In zinc-blende InAs each indium atom has four arsenic neighbours at the corners of a tetrahedron, and each arsenic four indiums, held by covalent bonds with some ionic character. The primitive cell holds two atoms, so the only optical vibration at the zone centre moves the two sublattices against each other. Its transverse branch (TO) measures the stiffness of the In–As bond, which falls as the bond lengthens.

A functional for this mode must therefore get the bond length right first, and PBEsol was built for that in solids. LDA usually binds too tightly and PBE too loosely. r2SCAN may describe the bond better; a hybrid should also open the small band gap that simpler functionals tend to close, at a much higher expected cost. With two atoms, PBEsol takes minutes on one core. LDA serves as a check on how much the choice matters.

The measured values come from "Raman study on zinc-blende single InAs nanowire grown on Si (111) substrate" (2013, doi:10.1186/1556-276X-8-27).

| quantity, as the paper describes it | measured | unit | conditions | method | source |
| --- | --- | --- | --- | --- | --- |
| Raman mode: TO mode at zone centre, backscattering from (110) | 217.2 | cm⁻¹ | room temperature | polarised micro-Raman, 514.5 nm; bulk InAs (110) reference single crystal | earlier work, as cited there |
| Raman mode: TO mode of single nanowire | 215.8 | cm⁻¹ | room temperature | polarised micro-Raman, 514.5 nm; single MOCVD nanowire, 40 to 60 nm diameter, twinned, on HOPG | this paper |

The bulk value carries a citation, although the paper also recorded a bulk spectrum of its own. The wire is heavily twinned and its line is 14 cm⁻¹ wide. The two positions differ by 1.4 cm⁻¹, yet the paper also speaks of a downshift of 2 to 3 cm⁻¹; it discusses heating and confinement, then concludes that defects or disorder are the main cause. An ideal infinite crystal cannot test this, so the bulk row is the one to judge by. The paper states no error for either position.

VASP starts from a cell already relaxed with the same functional, lets it settle once more (`ISIF = 3`), then displaces the atoms by 0.015 Å in both directions (`IBRION = 6`, `NFREE = 2`, `POTIM`).

The input:

```
=== INCAR.step1 ===
SYSTEM = InAs
ALGO     = Fast           ! electronic algorithm
EDIFF    = 1E-8           ! SCF threshold, eV
EDIFFG   = -0.002         ! ionic threshold
ENCUT    = 600            ! plane-wave cutoff, eV
GGA      = PS             ! functional
IBRION   = 2              ! ionic algorithm
ISIF     = 3              ! what is computed and relaxed
ISMEAR   = 0              ! smearing method
LASPH    = .True.         ! aspherical terms in the spheres
LCHARG   = .False.        ! write CHGCAR
LREAL    = .False.        ! projectors in reciprocal space
LWAVE    = .False.        ! write WAVECAR
NELM     = 80             ! most SCF steps
NSW      = 40             ! ionic steps
PREC     = Accurate       ! precision mode
SIGMA    = 0.03           ! smearing width, eV
=== INCAR.step2 ===
SYSTEM = InAs
ALGO     = Fast           ! electronic algorithm
EDIFF    = 1E-8           ! SCF threshold, eV
ENCUT    = 600            ! plane-wave cutoff, eV
GGA      = PS             ! functional
IBRION   = 6              ! ionic algorithm
ISIF     = 2              ! what is computed and relaxed
ISMEAR   = 0              ! smearing method
LASPH    = .True.         ! aspherical terms in the spheres
LCHARG   = .False.        ! write CHGCAR
LREAL    = .False.        ! projectors in reciprocal space
LWAVE    = .False.        ! write WAVECAR
NELM     = 80             ! most SCF steps
NFREE    = 2
NSW      = 1              ! ionic steps
POTIM    = 0.015          ! step
PREC     = Accurate       ! precision mode
SIGMA    = 0.03           ! smearing width, eV
=== KPOINTS ===
k-points
0
Gamma
  10 10 10
  0 0 0
=== POSCAR at the start ===
InAs
1.0
    0.0000000000      3.0454540631      3.0454540631
    3.0454540631      0.0000000000      3.0454540631
    3.0454540631      3.0454540631      0.0000000000
  In              As
     1     1
Direct
     0.0000000000000000    0.0000000000000000    0.0000000000000000
     0.2500000000000000    0.2500000000000000    0.2500000000000000
=== PAW datasets ===
In_d As (PBE set)
[the cell comes from an earlier relaxation]
```

Command:

```
cp INCAR.step1 INCAR
mpirun -np 1 vasp_std > vasp.out
cp CONTCAR POSCAR
cp INCAR.step2 INCAR
mpirun -np 1 vasp_std > vasp.out
```

What it prints ([...] marks what is left out):

```
--- OSZICAR ---
[last line of the first step]
   1 F= -.84901846E+01 E0= -.84901615E+01  d E =-.849018E+01
--- OUTCAR ---
 Subroutine INISYM returns: Found 24 space group operations
 Found     47 irreducible k-points:
   k-points           NKPTS =     47   k-points in BZ     NKDIM =     47   number of bands    NBANDS=     13
[...]
   1 f  =    6.205298 THz    38.989040 2PiTHz  206.986474 cm-1    25.663041 meV
   2 f  =    6.205298 THz    38.989040 2PiTHz  206.986474 cm-1    25.663041 meV
   3 f  =    6.205298 THz    38.989040 2PiTHz  206.986474 cm-1    25.663041 meV
   4 f/i=    0.000211 THz     0.001329 2PiTHz    0.007055 cm-1     0.000875 meV
   5 f/i=    0.000211 THz     0.001329 2PiTHz    0.007055 cm-1     0.000875 meV
   6 f/i=    0.000211 THz     0.001329 2PiTHz    0.007055 cm-1     0.000875 meV
```

Time: 12 min of wall time (12 min of CPU time) on 1 MPI rank of AMD EPYC 7R13 (Zen 3), shared host; peak memory 0.39 GiB.

The three equal frequencies are the TO mode, since no macroscopic field enters to split off the longitudinal one. The last three are translations, properly close to zero.

The LDA run changes the functional, the datasets, the cell and the electronic algorithm.

The input, as changes against the previous one (- removed, + added):

```diff
-INCAR.step1: ALGO = Fast
+INCAR.step1: ALGO = Normal
-INCAR.step1: GGA = PS
-INCAR.step2: ALGO = Fast
+INCAR.step2: ALGO = Normal
-INCAR.step2: GGA = PS
-POSCAR: 0.00000 3.04545 3.04545
-POSCAR: 3.04545 0.00000 3.04545
-POSCAR: 3.04545 3.04545 0.00000
+POSCAR: 0.00000 3.01608 3.01608
+POSCAR: 3.01608 0.00000 3.01608
+POSCAR: 3.01608 3.01608 0.00000
-PAW: In_d As (PBE set)
+PAW: In_d As (LDA set)
```

Run as:

```
cp INCAR.step1 INCAR
mpirun -np 1 vasp_std > vasp.out
cp CONTCAR POSCAR
cp INCAR.step2 INCAR
mpirun -np 1 vasp_std > vasp.out
```

Output ([...] marks what is left out):

```
--- OSZICAR ---
[last line of the first step]
   1 F= -.90290703E+01 E0= -.90290471E+01  d E =-.902907E+01
--- OUTCAR ---
 Subroutine INISYM returns: Found 24 space group operations
 Found     47 irreducible k-points:
   k-points           NKPTS =     47   k-points in BZ     NKDIM =     47   number of bands    NBANDS=     13
[...]
   1 f  =    6.380216 THz    40.088079 2PiTHz  212.821093 cm-1    26.386441 meV
   2 f  =    6.380216 THz    40.088079 2PiTHz  212.821093 cm-1    26.386441 meV
   3 f  =    6.380216 THz    40.088079 2PiTHz  212.821093 cm-1    26.386441 meV
   4 f/i=    0.002823 THz     0.017739 2PiTHz    0.094174 cm-1     0.011676 meV
   5 f/i=    0.002823 THz     0.017739 2PiTHz    0.094174 cm-1     0.011676 meV
   6 f/i=    0.002823 THz     0.017739 2PiTHz    0.094174 cm-1     0.011676 meV
```

The run used 7.2 min of wall time (7.2 min of CPU time) on 1 MPI rank of AMD EPYC 7R13 (Zen 3), shared host; peak memory 0.35 GiB.

Both results fall below experiment.

| quantity | unit | measured | PBEsol: value, miss | LDA: value, miss |
| --- | --- | --- | --- | --- |
| TO mode (T2), bulk | cm⁻¹ | 217.2 | 207.0, −10.2 (−4.7 %) | 212.8, −4.4 (−2.0 %) |
| TO mode (T2), nanowire | cm⁻¹ | 215.8 | 207.0, −8.8 (−4.1 %) | 212.8, −3.0 (−1.4 %) |
| CPU time of the runs behind the values | min |  | 12 (EPYC 7R13) | 7.2 (EPYC 7R13) |

Temperature makes this worse. Thermal and zero-point motion typically lower an optical mode by 1 to 3 %, as recalled, so a static harmonic value should lie above the measured line.

The cell may account for part of PBEsol's miss. The measured lattice constant, recalled, is 6.06 Å; PBEsol gives 6.091 Å and LDA 6.032 Å. If the 5.8 cm⁻¹ between the runs comes mainly from the cell, the measured cell would raise PBEsol and lower LDA by roughly 3 cm⁻¹ each, leaving both about 7 cm⁻¹ short. LDA would then owe some of its nearness to its short cell.

The other levels test this reading.

| quantity | unit | measured | PBE: value, miss | r2SCAN: value, miss |
| --- | --- | --- | --- | --- |
| TO mode (T2), bulk | cm⁻¹ | 217.2 | 197.2, −20.0 (−9.2 %) | 210.1, −7.1 (−3.3 %) |
| TO mode (T2), nanowire | cm⁻¹ | 215.8 | 197.2, −18.6 (−8.6 %) | 210.1, −5.7 (−2.6 %) |
| CPU time of the runs behind the values | min |  | 22 (Xeon 8375C) | 23 (Xeon 8488C) |

PBE, with the longest cell, continues the trend from LDA to PBEsol at nearly the same slope. r2SCAN breaks it: its cell, 6.11 Å, is longer than PBEsol's, yet its mode is higher.

One possible reason is the band gap. With LDA, PBE and PBEsol the crystal came out metallic on a mesh and narrow smearing chosen for a semiconductor; r2SCAN keeps a gap, but of only 0.077 eV on the mesh, against a smearing of 0.03 eV. A closed gap could soften this mode, but that is conjecture. Denser meshes and varied smearing at a fixed PBEsol cell would show how well the numbers themselves are settled; r2SCAN or a hybrid at that same cell would show what the functional does apart from the cell. Spin–orbit coupling is absent here. No level has a linear-response run, hence no dielectric constant, Born charges or longitudinal mode; the TO value needs none of them, but the wire's longitudinal line near 236 cm⁻¹ has no computed partner.

PBEsol did not pay off here. LDA came nearest and r2SCAN next; the thermal shift raises the target for all levels alike, so it leaves that order as it is. LDA's lead may rest on its short cell: on the slope found above, moving both to the measured cell would put r2SCAN ahead. Besides, the three metallic runs carry a mesh error that was not measured. LDA also took less time, 7.2 CPU minutes against 12 on the same processor model, but on shared hosts and with another electronic algorithm, so this says little about the functionals themselves.

The choice to watch in the input is the cell. Each functional vibrates in its own, found in an earlier relaxation and settled once more by `ISIF = 3`, which moved the PBE and r2SCAN lattice constants by only about a thousandth of an ångström from the values quoted. From LDA to PBE that cell grows from 6.032 to 6.188 Å while the TO mode drops from 212.8 to 197.2 cm⁻¹.

1 further measured value of the paper is not compared: no like quantity was computed, the conditions lie outside the computed range, the units could not be converted, or the value follows from others.
